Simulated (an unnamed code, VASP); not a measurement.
# KLuS2 (R-3m): VASP beside the unnamed code, part 2 of 2

Wanted: the spread between two codes on one cell, functional and k mesh. Of the first pair: The structure shown is the start of the unnamed-code relaxation below; VASP solves that cell, so the two are compared at the walk's first step.

VASP 6.6.1 and the unnamed code.

So far: The starting structure; the unnamed code: relaxation, PBE0 form with 19.6 % exact exchange.

## 3. VASP: single point, PBE0 form with 19.6 % exact exchange, start cell, pair 1

Level of this step: PBE0 form with an exact-exchange share of 0.196, 4f electrons in the core; plane waves and PAW (K_sv, Lu_3, S) (VASP).

The same cell, functional and mesh now go to VASP, with its own data sets.

Lines of VASP's logs that name or quote its potential files are left out.

The run reads the wave functions of an earlier VASP run, which isn't shown here.

INCAR

```
SYSTEM = KLuS2
PREC = Accurate
ENCUT = 400
EDIFF = 1E-06
NELM = 100
ISMEAR = 0
SIGMA = 0.01
LREAL = .FALSE.
ALGO = Normal
LHFCALC = .TRUE.
AEXX = 0.196
GGA = PE
LASPH = .TRUE.
NBANDS = 21
PRECFOCK = Fast
LORBIT = 11
LWAVE = .FALSE.
LCHARG = .FALSE.
KPAR = 4
NCORE = 2
ISIF = 2
```

POSCAR

```
KLuS2
1.0
   -1.9554367025      3.3869157200      0.0000000075
   -3.9108734075      0.0000000000      0.0000000000
   -1.9554367050      1.1289718900      7.2346532000
K Lu S
1 1 2
Direct
    0.0000000000      0.0000000000      0.0000000000
    0.5000316399      0.5000391216      0.4999548556
    0.2334059478      0.2332818395      0.2998070451
    0.7666112575      0.7664946317      0.7002408898
```

KPOINTS

```
Automatic mesh
0
Gamma
4 4 2
0 0 0
```

Potentials, in the order of the species: K_sv, Lu_3 and S (PBE family, release 64).

On the command line:

```sh
mpirun -np 8 vasp_std
```

Numbers of over 12 decimals in the logs are rounded to 6 here.

What it wrote:

```text
[banner, memory and clock lines left out]
running    8 mpi-ranks, on    1 nodes
 distrk:  each k-point on    2 cores,    4 groups
 distr:  one band on    2 cores,    1 groups

 POSCAR found type information on POSCAR K LuS
 POSCAR found :  3 types and       4 ions
 LDA part: xc-table for (Slater+PW92), standard interpolation
|                                                                             |
|           W    W    AA    RRRRR   N    N  II  N    N   GGGG   !!!           |
|           W    W   A  A   R    R  NN   N  II  NN   N  G    G  !!!           |
|           W    W  A    A  R    R  N N  N  II  N N  N  G       !!!           |
|           W WW W  AAAAAA  RRRRR   N  N N  II  N  N N  G  GGG   !            |
|           WW  WW  A    A  R   R   N   NN  II  N   NN  G    G                |
|           W    W  A    A  R    R  N    N  II  N    N   GGGG   !!!           |
|                                                                             |
|     Your reciprocal lattice and k-lattice belong to different lattice       |
|     classes:                                                                |
|                                                                             |
|        The reciprocal lattice is rhombohedral (trigonal),                   |
|        whereas your k-lattice is base-centered monoclinic.                  |
|                                                                             |
|     Results are often still useful ...                                      |
|                                                                             |

 found WAVECAR, reading the header
 POSCAR, INCAR and KPOINTS ok, starting setup
 FFT: planning ... GRIDC
 FFT: planning ... GRID_SOFT
 FFT: planning ... GRID
 reading WAVECAR
 the WAVECAR file was read successfully
 initial charge from wavefunction
 entering main loop
       N       E                     dE             d eps       ncg     rms          rms(c)
DAV:   1    -0.286252241564E+02   -0.28625E+02   -0.34784E+01  1382   0.813E+00    0.153E+01
DAV:   2    -0.251523371139E+02    0.34729E+01   -0.28083E+01  1332   0.212E+00    0.525E+00
DAV:   3    -0.107720740173E+03   -0.82568E+02   -0.58964E+02  1578   0.804E-01    0.284E+02
DAV:   4    -0.295594072145E+02    0.78161E+02   -0.48249E+02  1185   0.871E+01    0.994E+01
DAV:   5    -0.251602315608E+02    0.43992E+01   -0.29844E+01  1210   0.899E+00    0.777E+01
DAV:   6    -0.251769786336E+02   -0.16747E-01   -0.23760E-01  1318   0.354E+00    0.461E+01
DAV:   7    -0.251780131699E+02   -0.10345E-02   -0.59726E-02  1440   0.183E+00    0.274E+01
DAV:   8    -0.251790761722E+02   -0.10630E-02   -0.63683E-03  1478   0.519E-01    0.164E+01
DAV:   9    -0.251790206051E+02    0.55567E-04   -0.11988E-03  1478   0.194E-01    0.982E+00
DAV:  10    -0.305553883850E+02   -0.53764E+01   -0.53165E+01  1510   0.115E-01    0.804E+01
DAV:  11    -0.251106429583E+02    0.54447E+01   -0.37874E+01  1240   0.610E+00    0.363E+01
DAV:  12    -0.251797820495E+02   -0.69139E-01   -0.13486E-03  1236   0.360E-01    0.218E+01
DAV:  13    -0.251791457642E+02    0.63629E-03   -0.15462E-03  1296   0.319E-01    0.130E+01
DAV:  14    -0.301879505141E+02   -0.50088E+01   -0.30227E+01  1342   0.158E-01    0.978E+01
[...]
DAV:  41    -0.259798363379E+02   -0.80069E+00   -0.18557E-05  1392   0.251E-02    0.167E+00
DAV:  42    -0.252262748107E+02    0.75356E+00   -0.13776E+01  1312   0.205E+00    0.113E+01
DAV:  43    -0.251516438798E+02    0.74631E-01   -0.14831E+01  1323   0.260E+00    0.630E+00
DAV:  44    -0.251792761237E+02   -0.27632E-01   -0.61464E-04  1310   0.223E-01    0.376E+00
DAV:  45    -0.251791485510E+02    0.12757E-03   -0.52090E-04  1336   0.175E-01    0.223E+00
DAV:  46    -0.251791520506E+02   -0.34996E-05   -0.11682E-04  1328   0.719E-02    0.133E+00
DAV:  47    -0.251791523684E+02   -0.31775E-06   -0.19148E-05  1390   0.228E-02    0.796E-01
DAV:  48    -0.251791523155E+02    0.52859E-07   -0.42589E-06  1184   0.135E-02
   1 F= -.25179152E+02 E0= -.25179152E+02  d E =-.142038E-18
```

OUTCAR, selected parts (step 3):

```text
ion  position               nearest neighbor table
   1  0.000  0.000  0.000-   4 3.13   3 3.13   4 3.13   4 3.13   3 3.13   3 3.13
   2  0.500  0.500  0.500-   3 2.68   3 2.68   4 2.68   3 2.68   4 2.68   4 2.68
   3  0.233  0.233  0.300-   2 2.68   2 2.68   2 2.68   1 3.13   1 3.13   1 3.13
   4  0.767  0.766  0.700-   2 2.68   2 2.68   2 2.68   1 3.13   1 3.13   1 3.13

  LATTYP: Found a trigonal (rhomboedric) cell.
 ALAT       =     7.5788203010
 COS(alpha) =     0.8668582376

 Subroutine GETGRP returns: Found  1 space group operations
 (whereof  1 operations were pure point group operations)

The static configuration has the point symmetry C_1 .

 Found     20 irreducible k-points:

   k-points           NKPTS =     20   k-points in BZ     NKDIM =     32   number of bands    NBANDS=     21

   dimension x,y,z NGX =    28 NGY =   28 NGZ =   50
   dimension x,y,z NGXF=    56 NGYF=   56 NGZF=  100

   ENCUT  =  400.0 eV  29.40 Ry    5.42 a.u.   6.38  6.38 12.36*2*pi/ulx,y,z

   NELECT =      30.0000    total number of electrons

 k-points in reciprocal lattice and weights: Automatic mesh
   0.00000000  0.00000000  0.00000000       0.031
   0.25000000  0.00000000  0.00000000       0.062
   0.50000000  0.00000000  0.00000000       0.031
   0.00000000  0.25000000  0.00000000       0.062
   0.25000000  0.25000000  0.00000000       0.062
   0.50000000  0.25000000 -0.00000000       0.062
  -0.25000000  0.25000000  0.00000000       0.062
   0.00000000  0.50000000  0.00000000       0.031
   0.25000000  0.50000000  0.00000000       0.062
[...]
0.25000000  0.50000000  0.50000000       0.062
   0.50000000  0.50000000  0.50000000       0.031

  exchange ACFDT corr.  =         0.00000000  see jH, gK, PRB 81, 115126

 average (electrostatic) potential at core
       1 -30.1119       2 -28.5163       3 -84.4610       4 -84.4590

 E-fermi :   1.2922

 k-point     1 :       0.0000    0.0000    0.0000
  band No.  band energies     occupation
    ...
     11      -0.5949      2.00000
     12      -0.5947      2.00000
     13       0.8483      2.00000
     14       1.2326      2.00000
     15       1.2327      2.00000
     16       6.3537      0.00000
     17       6.5187      0.00000
     18       6.5188      0.00000
     19       6.6158      0.00000
     20       8.3155      0.00000
    ...

 k-point     2 :       0.2500    0.0000    0.0000
  band No.  band energies     occupation
    ...
     11      -1.2213      2.00000
     12      -0.6716      2.00000
     13      -0.4355      2.00000
     14       0.6083      2.00000
     15       0.7535      2.00000
     16       5.8164      0.00000
     17       7.3383      0.00000
     18       7.6786      0.00000
     19       7.9614      0.00000
     20       8.6871      0.00000
    ...

 k-point     3 :       0.5000    0.0000    0.0000
  band No.  band energies     occupation
    ...
     11      -1.4318      2.00000
     12      -0.4107      2.00000
     13      -0.3594      2.00000
     14      -0.1462      2.00000
     15       0.2181      2.00000
     16       5.3865      0.00000
     17       7.4995      0.00000
     18       8.2864      0.00000
     19       8.8132      0.00000
     20       9.5583      0.00000
    ...

  Total        1.1137316      1.1173706      0.9877959     -0.0012292     -0.0030862      0.0019698
  in kB       18.6206684     18.6815097     16.5151282     -0.0205509     -0.0515983      0.0329342
  external PRESSURE =      17.9391021 kB  Pullay stress =       0.0000000 kB

  energy-cutoff  :      400.00
  volume of cell :       95.83
      direct lattice vectors                 reciprocal lattice vectors
    -1.955436702  3.386915720  0.000000007     0.000000000  0.295253878 -0.046074541
    -3.910873408  0.000000000  0.000000000    -0.255697359 -0.147626939 -0.046074542
    -1.955436705  1.128971890  7.234653200     0.000000000 -0.000000000  0.138223626

 POSITION                                       TOTAL-FORCE (eV/Angst)
 -----------------------------------------------------------------------------------
      0.00000      0.00000      0.00000         0.000660      0.000128     -0.000940
     -3.91100      2.25800      3.61700         0.002454      0.000056      0.005909
     -1.95500      1.12900      2.16900        -0.002262      0.000443     -0.022189
     -5.86600      3.38700      5.06600        -0.000851     -0.000628      0.017220
 -----------------------------------------------------------------------------------
    total drift:                                0.000093     -0.000123      0.000040

  FREE ENERGIE OF THE ION-ELECTRON SYSTEM (eV)
  ---------------------------------------------------
  free  energy   TOTEN  =       -25.1791523155 eV

  energy  without entropy=      -25.1791523155  energy(sigma->0) =      -25.17915232

 total charge
# of ion       s       p       d       tot
------------------------------------------
    1        1.963   5.620   0.034   7.616
    2        0.349   6.653   0.922   7.924
    3        1.311   2.504   0.000   3.816
    4        1.311   2.504   0.000   3.816
--------------------------------------------------
tot          4.934  17.281   0.956  23.171

[... 3 further parts left out ...]
```

The data set Lu_3 holds the 4f electrons frozen in the core, so no f bands or f moments appear.

## 4. Comparison

Known differences besides the potentials themselves: exact exchange at q = 0 is treated differently, which shows on coarse meshes; VASP keeps PBE cores, the unnamed code makes them for the functional; fixed occupations in the unnamed code, narrow Gaussian smearing in VASP; the data sets hold 46 valence electrons in the unnamed code (on its default PAW (the set named soft_2) files) and 30 in VASP; the cutoff is 420 eV in the unnamed code and 400 eV in VASP; VASP takes a coarser grid for exact exchange (PRECFOCK = Fast). Total energies have different zeros and are not compared.

The largest component of a force difference here is 143 meV/Å. VASP's last cycles still show a density residual of 8e-02, so its state may not be settled.

## 5. The unnamed code: relaxation, PBE0 form with 19.6 % exact exchange

This run makes the geometry at which the two programs are then compared.

The structure compared here is the end of the unnamed-code relaxation.

This is the run of step 2 again, met here at its other cell.

## 6. VASP: single point, PBE0 form with 19.6 % exact exchange, relaxed atoms in a fixed cell, pair 2

The same cell, functional and mesh now go to VASP, with its own data sets.

The run reads the wave functions of an earlier VASP run, which isn't shown here.

INCAR is that of step 3.

POSCAR

```
KLuS2
1.0
   -1.9554367026      3.3869157213      0.0000000074
   -3.9108734064      0.0000000007     -0.0000000005
   -1.9554367038      1.1289718910      7.2346531998
K Lu S
1 1 2
Direct
    0.0000000000      0.0000000000      0.0000000000
    0.5000000000      0.5000000000      0.5000000000
    0.2341200000      0.2341200000      0.2976500000
    0.7658800000      0.7658800000      0.7023500000
```

KPOINTS is that of step 3.

On the command line:

```sh
mpirun -np 8 vasp_std
```

What it wrote:

```text
[banner, memory and clock lines left out]
running    8 mpi-ranks, on    1 nodes
[...]
LDA part: xc-table for (Slater+PW92), standard interpolation
 [... a notice as in an earlier step ...]

 found WAVECAR, reading the header
 POSCAR, INCAR and KPOINTS ok, starting setup
[...]
reading WAVECAR
 the WAVECAR file was read successfully
 initial charge from wavefunction
 entering main loop
       N       E                     dE             d eps       ncg     rms          rms(c)
DAV:   1    -0.288669928739E+02   -0.28867E+02   -0.37183E+01   971   0.811E+00    0.108E+01
DAV:   2    -0.254671381678E+02    0.33999E+01   -0.26225E+01   953   0.264E+00    0.109E+01
DAV:   3    -0.251149840651E+02    0.35215E+00   -0.32159E+01  1080   0.341E+00    0.753E+00
DAV:   4    -0.275704364374E+02   -0.24555E+01   -0.22588E+01   841   0.769E-01    0.930E+01
[...]
DAV:  23    -0.251774090688E+02   -0.19419E-05   -0.36362E-07   527   0.126E-02    0.881E-02
DAV:  24    -0.251774102923E+02   -0.12235E-05   -0.26505E-07   503   0.110E-02    0.530E-02
DAV:  25    -0.251774111194E+02   -0.82711E-06   -0.24014E-07   469   0.119E-02
   1 F= -.25177411E+02 E0= -.25177411E+02  d E =-.146703E-73
```

Parts of OUTCAR (step 6):

```text
  Total        0.9620792      0.9634977      0.7596838      0.0012285     -0.0014840      0.0025704
  in kB       16.0851653     16.1088824     12.7012823      0.0205396     -0.0248114      0.0429753
  external PRESSURE =      14.9651100 kB  Pullay stress =       0.0000000 kB

 POSITION                                       TOTAL-FORCE (eV/Angst)
 -----------------------------------------------------------------------------------
      0.00000      0.00000      0.00000         0.000000      0.000000     -0.000000
     -3.91087      2.25794      3.61733         0.000000      0.000000     -0.000000
     -1.95546      1.12898      2.15339        -0.000270      0.000156      0.134373
     -5.86629      3.38690      5.08126         0.000270     -0.000156     -0.134373
 -----------------------------------------------------------------------------------
    total drift:                                0.000047     -0.000001     -0.000357

  FREE ENERGIE OF THE ION-ELECTRON SYSTEM (eV)
  ---------------------------------------------------
  free  energy   TOTEN  =       -25.1774111194 eV

  energy  without entropy=      -25.1774111194  energy(sigma->0) =      -25.17741112

[... 3 further parts left out ...]
[key lines of the parts left out:]
E-fermi :   1.3549
```

The run ends at a pressure of 1.50 GPa, with forces up to 0.13 eV/Å.

## 7. Comparison

What differs besides the data sets and the points named for the pairs above, as far as they apply: the data sets hold 46 valence electrons in the unnamed code (on its default PAW (the set named soft_2) files) and 30 in VASP. Total energies have different zeros and are not compared.

Compared:

```csv
quantity,unnamed code,VASP,difference
gap on the k mesh (eV),3.546,3.621,-0.075
```

A gap on the mesh is an upper bound, since the band edges may lie between its points. VASP's last cycles still show a density residual of 5e-03, so its state may not be settled.

## 8. Summary of results

| Item | Value |
| --- | --- |
| r.m.s. force difference (single point, PBE0 form with 19.6 % exact exchange, start cell, pair 1) | 57 meV/Å |
| difference in gap on the k mesh (single point, PBE0 form with 19.6 % exact exchange, relaxed atoms in a fixed cell, pair 2) | -0.075 eV |

In words: The r.m.s. force difference is 57 meV/Å (single point, PBE0 form with 19.6 % exact exchange, start cell, pair 1), beyond the 12 meV/Å picked in this series as the mark of a large difference. The data sets hold unlike numbers of valence electrons (46 in the unnamed code and 30 in VASP), so part of the differences may come from the potentials. What causes the difference of the single point, PBE0 form with 19.6 % exact exchange, start cell, pair 1 pair stays open here. Such differences can come from data sets, numerical settings and the points named under the comparisons, not from the functional's error against experiment.

[Lines on the potential files, build, host, timing and source positions are cut from VASP's logs without a mark.]

[Logs are printed without paths, hosts, clocks, repeated set-up lines and the standing remarks that a program may print on its own settings, such as how far it seeks lower states.]

[Hosts, paths, dates, database ids (printed as entryN), source tags and the programs' standing remarks are cut or masked in the printed files.]

[VASP runs that did not converge can be left out without a line of their own.]
